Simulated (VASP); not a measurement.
# MgSc (Pm-3m) in VASP: notebook

Runs on MgSc. Level: PBEsol. Tasks: single point, relaxation of cell and atoms.

Everything below comes from runs of VASP 6.6.1. Logs are shortened: lines on timing, memory, paths and dates and some standing lists are left out, and cuts for length are marked.

**1. The cell of the first run**

The structure is cubic, space group Pm-3m (No. 221). Conventional cell: a = 3.564 Å, b = 3.564 Å, c = 3.564 Å, α = 90.00°, β = 90.00°, γ = 90.00°. Mg (site symmetry m-3m) has 8 Sc at 3.09 Å and 6 Mg at 3.56 Å within 4.1 Å. Sc (site symmetry m-3m) has 8 Mg at 3.09 Å and 6 Sc at 3.56 Å within 4.1 Å.

**2. Single point, PBEsol**

File INCAR:

```
  ALGO = Normal
  EDIFF = 1E-7
  ENCUT = 520
  GGA = PS
  ISIF = 2
  ISMEAR = -1
  LASPH = T
  LCHARG = F
  LREAL = F
  LWAVE = F
  NBANDS = 14
  NELM = 60
  PREC = Accurate
  SIGMA = 0.1
```

File KPOINTS:

```
k-points
0
Gamma
  12 12 12
```

File POSCAR:

```
MgSc
1.0
    3.5642511971      0.0000000000      0.0000000000
    0.0000000000      3.5642511971      0.0000000000
    0.0000000000      0.0000000000      3.5642511971
Mg Sc
1 1
Direct
    0.0000000000      0.0000000000      0.0000000000
    0.5000000000      0.5000000000      0.5000000000
```

Potentials or basis: VASP PAW PBE potentials, release 64 (Mg, Sc_sv).

Run with:

```sh
> cat potpaw_PBE.64/Mg/POTCAR potpaw_PBE.64/Sc_sv/POTCAR > POTCAR
> mpirun -np 1 vasp_std > vasp.out
```

OUTCAR:

```text
EDIFF = 1E-7
   ENCUT = 520
   GGA = PS
   ISIF = 2
   ISMEAR = -1
   LASPH = T
   LREAL = F
   NELM = 60
   PREC = Accurate

 ion  position               nearest neighbor table
   1  0.000  0.000  0.000-   2 3.09   2 3.09   2 3.09   2 3.09   2 3.09   2 3.09   2 3.09   2 3.09

   2  0.500  0.500  0.500-   1 3.09   1 3.09   1 3.09   1 3.09   1 3.09   1 3.09   1 3.09   1 3.09

  LATTYP: Found a simple cubic cell.
 ALAT       =     3.5642511971

  Lattice vectors:

 A1 = (   3.5642511971,   0.0000000000,   0.0000000000)
 A2 = (   0.0000000000,   3.5642511971,   0.0000000000)
 A3 = (   0.0000000000,   0.0000000000,   3.5642511971)

Analysis of symmetry for initial positions (statically):
=====================================================================
 Subroutine PRICEL returns:
 Original cell was already a primitive cell.

 Routine SETGRP: Setting up the symmetry group for a
 simple cubic supercell.

 Subroutine GETGRP returns: Found 48 space group operations
 (whereof 48 operations were pure point group operations)
 out of a pool of 48 trial point group operations.

The static configuration has the point symmetry O_h .

Analysis of symmetry for dynamics (positions and initial velocities):
=====================================================================
 Subroutine PRICEL returns:
 Original cell was already a primitive cell.

 Routine SETGRP: Setting up the symmetry group for a
 simple cubic supercell.

 Subroutine GETGRP returns: Found 48 space group operations
 (whereof 48 operations were pure point group operations)
 out of a pool of 48 trial point group operations.

The dynamic configuration has the point symmetry O_h .

 Subroutine INISYM returns: Found 48 space group operations
 (whereof 48 operations are pure point group operations),
 and found     1 'primitive' translations

----------------------------------------------------------------------------------------

                                     Primitive cell

  volume of cell :      45.2798

  direct lattice vectors                    reciprocal lattice vectors
     3.564251197  0.000000000  0.000000000     0.280563839  0.000000000  0.000000000
     0.000000000  3.564251197  0.000000000     0.000000000  0.280563839  0.000000000
     0.000000000  0.000000000  3.564251197     0.000000000  0.000000000  0.280563839

  length of vectors
     3.564251197  3.564251197  3.564251197     0.280563839  0.280563839  0.280563839

  position of ions in fractional coordinates (direct lattice)
     0.000000000  0.000000000  0.000000000
     0.500000000  0.500000000  0.500000000

  ion indices of the primitive-cell ions
   primitive index   ion index
                 1           1
                 2           2

----------------------------------------------------------------------------------------

 KPOINTS: k-points

Automatic generation of k-mesh.
 Grid dimensions read from file:
 generate k-points for:   12   12   12

 Generating k-lattice:

  Cartesian coordinates                     Fractional coordinates (reciprocal lattice)
     0.023380320  0.000000000  0.000000000     0.083333333  0.000000000  0.000000000
     0.000000000  0.023380320  0.000000000     0.000000000  0.083333333  0.000000000
     0.000000000  0.000000000  0.023380320     0.000000000  0.000000000  0.083333333

  Length of vectors
     0.023380320  0.023380320  0.023380320

  Shift w.r.t. Gamma in fractional coordinates (k-lattice)
     0.000000000  0.000000000  0.000000000

 Subroutine IBZKPT returns following result:
 ===========================================

 Found     84 irreducible k-points:

 Following reciprocal coordinates:
            Coordinates               Weight
  0.000000  0.000000  0.000000      1.000000
  0.083333  0.000000  0.000000      6.000000
  0.166667  0.000000  0.000000      6.000000
  0.250000  0.000000  0.000000      6.000000
  0.333333  0.000000  0.000000      6.000000
  0.416667  0.000000  0.000000      6.000000
[... 16 lines left out ...]
  0.333333  0.333333  0.000000     12.000000
  0.416667  0.333333  0.000000     24.000000
 [... further k-points ...]
   k-points           NKPTS =     84   k-points in BZ     NKDIM =     84   number of bands    NBANDS=     14
   number of dos      NEDOS =    301   number of ions     NIONS =      2
   total plane-waves  NPLWV =  21952
   dimension x,y,z NGX =    28 NGY =   28 NGZ =   28
   dimension x,y,z NGXF=    56 NGYF=   56 NGZF=   56
   ions per type =               1   1
   NGX,Y,Z   is equivalent  to a cutoff of  13.06, 13.06, 13.06 a.u.
   NGXF,Y,Z  is equivalent  to a cutoff of  26.12, 26.12, 26.12 a.u.
 SYSTEM =  unknown system
   PREC   = accura    normal or accurate (medium, high low for compatibility)
   ISTART =      0    job   : 0-new  1-cont  2-samecut
   ICHARG =      2    charge: 1-file 2-atom 10-const
   ISPIN  =      1    spin polarized calculation?
   LNONCOLLINEAR =      F non collinear calculations
   LSORBIT =      F    spin-orbit coupling
   LASPH  =      T    aspherical Exc in radial PAW
   ENCUT  =  520.0 eV  38.22 Ry    6.18 a.u.   6.63  6.63  6.63*2*pi/ulx,y,z
   NELM   =     60;   NELMIN=  2; NELMDL= -5     # of ELM steps
   EDIFF  = 0.1E-06   stopping-criterion for ELM
   LREAL  =      F    real-space projection
   EDIFFG = 0.1E-05   stopping-criterion for IOM
   NSW    =      0    number of steps for IOM
   IBRION =     -1    ionic relax: 0-MD 1-quasi-New 2-CG
   NFREE  =      0    steps in history (QN), initial steepest desc. (CG)
   ISIF   =      2    stress and relaxation
   ISYM   =      2    0-nonsym 1-usesym 2-fastsym
   POTIM  = 0.5000    time-step for ionic-motion
   TEBEG  =    0.0;   TEEND  =   0.0 temperature during run
   PSTRESS=    0.0 pullay stress
   NELECT =      13.0000    total number of electrons
   NUPDOWN=      -1.0000    fix difference up-down
   EMIN   =  10.00;   EMAX   =-10.00  energy-range for DOS
   EFERMI =   0.00;   METHOD = LEGACY
   ISMEAR =    -1;   SIGMA  =   0.10  broadening in eV -4-tet -1-fermi 0-gaus
   EFERMI_NEDOS =   21; number of points for ismear=-14 and -15
   IALGO  =     38    algorithm
   IMIX   =      4    mixing-type and parameters
     AMIX     =   0.40;   BMIX     =  1.00
     AMIX_MAG =   1.60;   BMIX_MAG =  1.00
  volume/ion in A,a.u.               =      22.64       152.78
  Fermi-wavevector in a.u.,A,eV,Ry     =   1.079993  2.040891 15.869632  1.166385
  Thomas-Fermi vector in A             =   2.215973
   LORBIT       =      0    0 simple, 1 ext, 2 COOP (PROOUT), +10 PAW based schemes
   GGA     = PS    functional components
   LHFCALC =     F    Hartree Fock is set to
   AEXX    =    0.0000 exact exchange contribution
   IVDW    =     0    specifies the selected vdW correction
   LEPSILON=     F    determine dielectric tensor
   LRPA    =     F    only Hartree local field effects (RPA)
 non-spin polarized calculation
  energy-cutoff  :      520.00
  volume of cell :       45.28
 maximum number of plane-waves:      1240
 NGX is ok and might be reduce to    28
   NGX = 13   NGY = 13   NGZ = 13

 number of electron      13.0000003 magnetization

 Free energy of the ion-electron system (eV)
  ---------------------------------------------------
  ext. energy  EPLUGINS =         0.00000000
  ---------------------------------------------------
  free energy    TOTEN  =        -8.43250623 eV

  energy without entropy =       -8.35586340  energy(sigma->0) =       -8.39418481

 E-fermi :   3.2035     XC(G=0):  -9.4843

 val. band max:        3.1933816015   @ k =   0.1667   0.0833   0.0000
 cond. band min:       3.2052658132   @ k =   0.1667   0.0000   0.0000
 fundamental gap:      0.0118842116
 Fermi energy:         3.2034741201

 k-point     1 :       0.0000    0.0000    0.0000
  band No.  band energies     occupation
      1     -46.3034      2.00000
      2     -24.9770      2.00000
      3     -24.9770      2.00000
      4     -24.9770      2.00000
      5      -2.8398      2.00000
      6       3.0670      1.59321
      7       3.0670      1.59321
      8       5.6712      0.00000
      9       5.6712      0.00000
     10       5.6712      0.00000
     11       8.5061      0.00000
     12       8.5061      0.00000
     13       8.5061      0.00000
     14      11.8074      0.00000

 k-point     2 :       0.0833    0.0000    0.0000
  band No.  band energies     occupation
      1     -46.3029      2.00000
      2     -24.9833      2.00000
      3     -24.9765      2.00000
      4     -24.9765      2.00000
      5      -2.7494      2.00000
      6       3.0393      1.67566
      7       3.1031      1.46377
      8       5.5555      0.00000
      9       5.5555      0.00000
     10       5.6803      0.00000
     11       8.0525      0.00000
     12       8.6895      0.00000
     13       8.6895      0.00000
     14      11.6992      0.00000

 k-point     3 :       0.1667    0.0000    0.0000
  band No.  band energies     occupation
      1     -46.3017      2.00000
      2     -25.0007      2.00000
      3     -24.9750      2.00000
      4     -24.9750      2.00000
      5      -2.4811      2.00000
      6       2.8991      1.90898
      7       3.2053      0.99104
      8       5.2868      0.00000
      9       5.2868      0.00000
     10       5.7053      0.00000
     11       7.2603      0.00000
     12       9.1631      0.00000
     13       9.1631      0.00000
     14      11.3976      0.00000
[... 324 lines left out ...]
 k-point    23 :       0.3333    0.3333    0.0000
  band No.  band energies     occupation
      1     -46.2933      2.00000
      2     -25.0402      2.00000
      3     -25.0386      2.00000
      4     -24.9651      2.00000
      5      -0.2530      2.00000
      6       2.3482      1.99961
      7       2.9352      1.87202
      8       4.1166      0.00022
      9       4.8900      0.00000
     10       5.0304      0.00000
     11       6.6538      0.00000
     12       7.9296      0.00000
     13       9.9557      0.00000
     14      12.2062      0.00000

 k-point    24 :       0.4167    0.3333    0.0000
  band No.  band energies     occupation
      1     -46.2921      2.00000
      2     -25.0559      2.00000
      3     -25.0374      2.00000
      4     -24.9636      2.00000
      5       0.3126      2.00000
      6       1.8832      2.00000
      7       3.1417      1.29926
      8       3.9305      0.00139
      9       4.7965      0.00000
     10       5.0226      0.00000
     11       6.5260      0.00000
     12       8.0432      0.00000
     13       9.3678      0.00000
     14      12.6734      0.00000

 [... further k-points ...]
[... 5 lines left out ...]
  --------------------------------------------------------------------------------------
  -------------------------------------------------------------------------------------
  Total        0.0090532      0.0090532      0.0090532      0.0000000      0.0000000     -0.0000000
  in kB        0.3203361      0.3203361      0.3203361      0.0000000      0.0000000     -0.0000000
  external PRESSURE =       0.3203361 kB  Pullay stress =       0.0000000 kB

 VOLUME and BASIS-vectors are now :
 -----------------------------------------------------------------------------
  energy-cutoff  :      520.00
  volume of cell :       45.28
      direct lattice vectors                 reciprocal lattice vectors
     3.564251197  0.000000000  0.000000000     0.280563839  0.000000000  0.000000000
     0.000000000  3.564251197  0.000000000     0.000000000  0.280563839  0.000000000
     0.000000000  0.000000000  3.564251197     0.000000000  0.000000000  0.280563839

 POSITION                                       TOTAL-FORCE (eV/Angst)
 -----------------------------------------------------------------------------------
      0.00000      0.00000      0.00000         0.000000      0.000000      0.000000
      1.78213      1.78213      1.78213         0.000000      0.000000      0.000000
 -----------------------------------------------------------------------------------
    total drift:                                0.000000      0.000000      0.000000

  FREE ENERGIE OF THE ION-ELECTRON SYSTEM (eV)
  ---------------------------------------------------
  free  energy   TOTEN  =        -8.4325062312 eV

  energy  without entropy=       -8.3558633956  energy(sigma->0) =       -8.39418481
```

It took 73 s on 1 thread of Oxide Virtual Turin-like, shared host; peak memory 0.16 GiB.

Results:

```yaml
Free_energy: -8.4325 eV
Pressure: 0.0 GPa
Band_gap_on_the_k_mesh: zero (an odd number of electrons rules out a gap without spin polarisation)
```

Caveat: the PAW data sets were made with another functional, which shifts forces and pressure a little.

**3. Relaxation of cell and atoms, PBEsol**

This run uses another cell than the first one, of 23.26 Å³/atom.

File INCAR:

```
ALGO = Normal
EDIFF = 1E-6
EDIFFG = -0.002
ENCUT = 600
GGA = PS
IBRION = 2
ISIF = 3
ISMEAR = -1
LASPH = True
LCHARG = False
LREAL = False
LWAVE = False
NELM = 80
NSW = 100
PREC = Accurate
SIGMA = 0.1
```

KPOINTS is that of step 2.

File POSCAR:

```
MgSc
1.0
    3.5964512400      0.0000000000      0.0000000000
    0.0000000000      3.5964512400      0.0000000000
    0.0000000000      0.0000000000      3.5964512400
Mg Sc
1 1
Direct
    0.0000000000      0.0000000000      0.0000000000
    0.5000000000      0.5000000000      0.5000000000
```

Potentials or basis: VASP PAW PBE potentials, release 64 (Mg, Sc_sv).

Run with:

```sh
> cat potpaw_PBE.64/Mg/POTCAR potpaw_PBE.64/Sc_sv/POTCAR > POTCAR
> mpirun -np 1 vasp_std > vasp.out
```

Run time: 2 min. Hardware: 1 thread of Oxide Virtual Turin-like, shared host; peak memory 0.19 GiB.

The run converged. Its results:

```
Free energy                           : -8.4331 eV
Relaxed volume                        : 22.67 Å³/atom
Relaxed cell                          : a = 3.566 Å, b = 3.566 Å, c = 3.566 Å, α = 90.00°, β = 90.00°, γ = 90.00°
Space group after relaxing (to 0.1 Å) : Pm-3m (No. 221)
Energy gained by relaxing             : 2.4 meV/atom
Ionic steps                           : 3
Pressure after relaxing               : 0.0 GPa
Band gap on the k mesh                : zero (an odd number of electrons rules out a gap without spin polarisation)
```

Step by step:
```
step  energy change (eV)  largest force (eV/Å)  pressure (GPa)  volume (Å³)
   1              0.0000                0.0000           -1.24        46.52
   2             -0.0048                0.0000            0.03        45.31
   3             -0.0048                0.0000            0.00        45.34
```

Final structure:
```
Mg Sc
1.0
     3.56590    0.00000    0.00000
     0.00000    3.56590    0.00000
     0.00000    0.00000    3.56590
Mg Sc
1 1
Direct
  0.00000 0.00000 0.00000
  0.50000 0.50000 0.50000
```

Levels at points of the mesh, in eV from the Fermi level:
```
           k point  band 5  band 6  band 7  band 8  band 9  band 10
(0.00, 0.00, 0.00)   -6.04   -0.14   -0.14    2.46    2.46     2.46
(0.50, 0.00, 0.00)   -3.10   -3.10    0.49    1.32    1.32     2.60
(0.50, 0.50, 0.00)   -2.19   -0.42   -0.30   -0.30    1.62     1.62
(0.50, 0.50, 0.50)   -0.99   -0.99   -0.99    3.01    3.01     3.01
```

Caveat: the PAW data sets were made with another functional, which shifts forces and pressure a little.
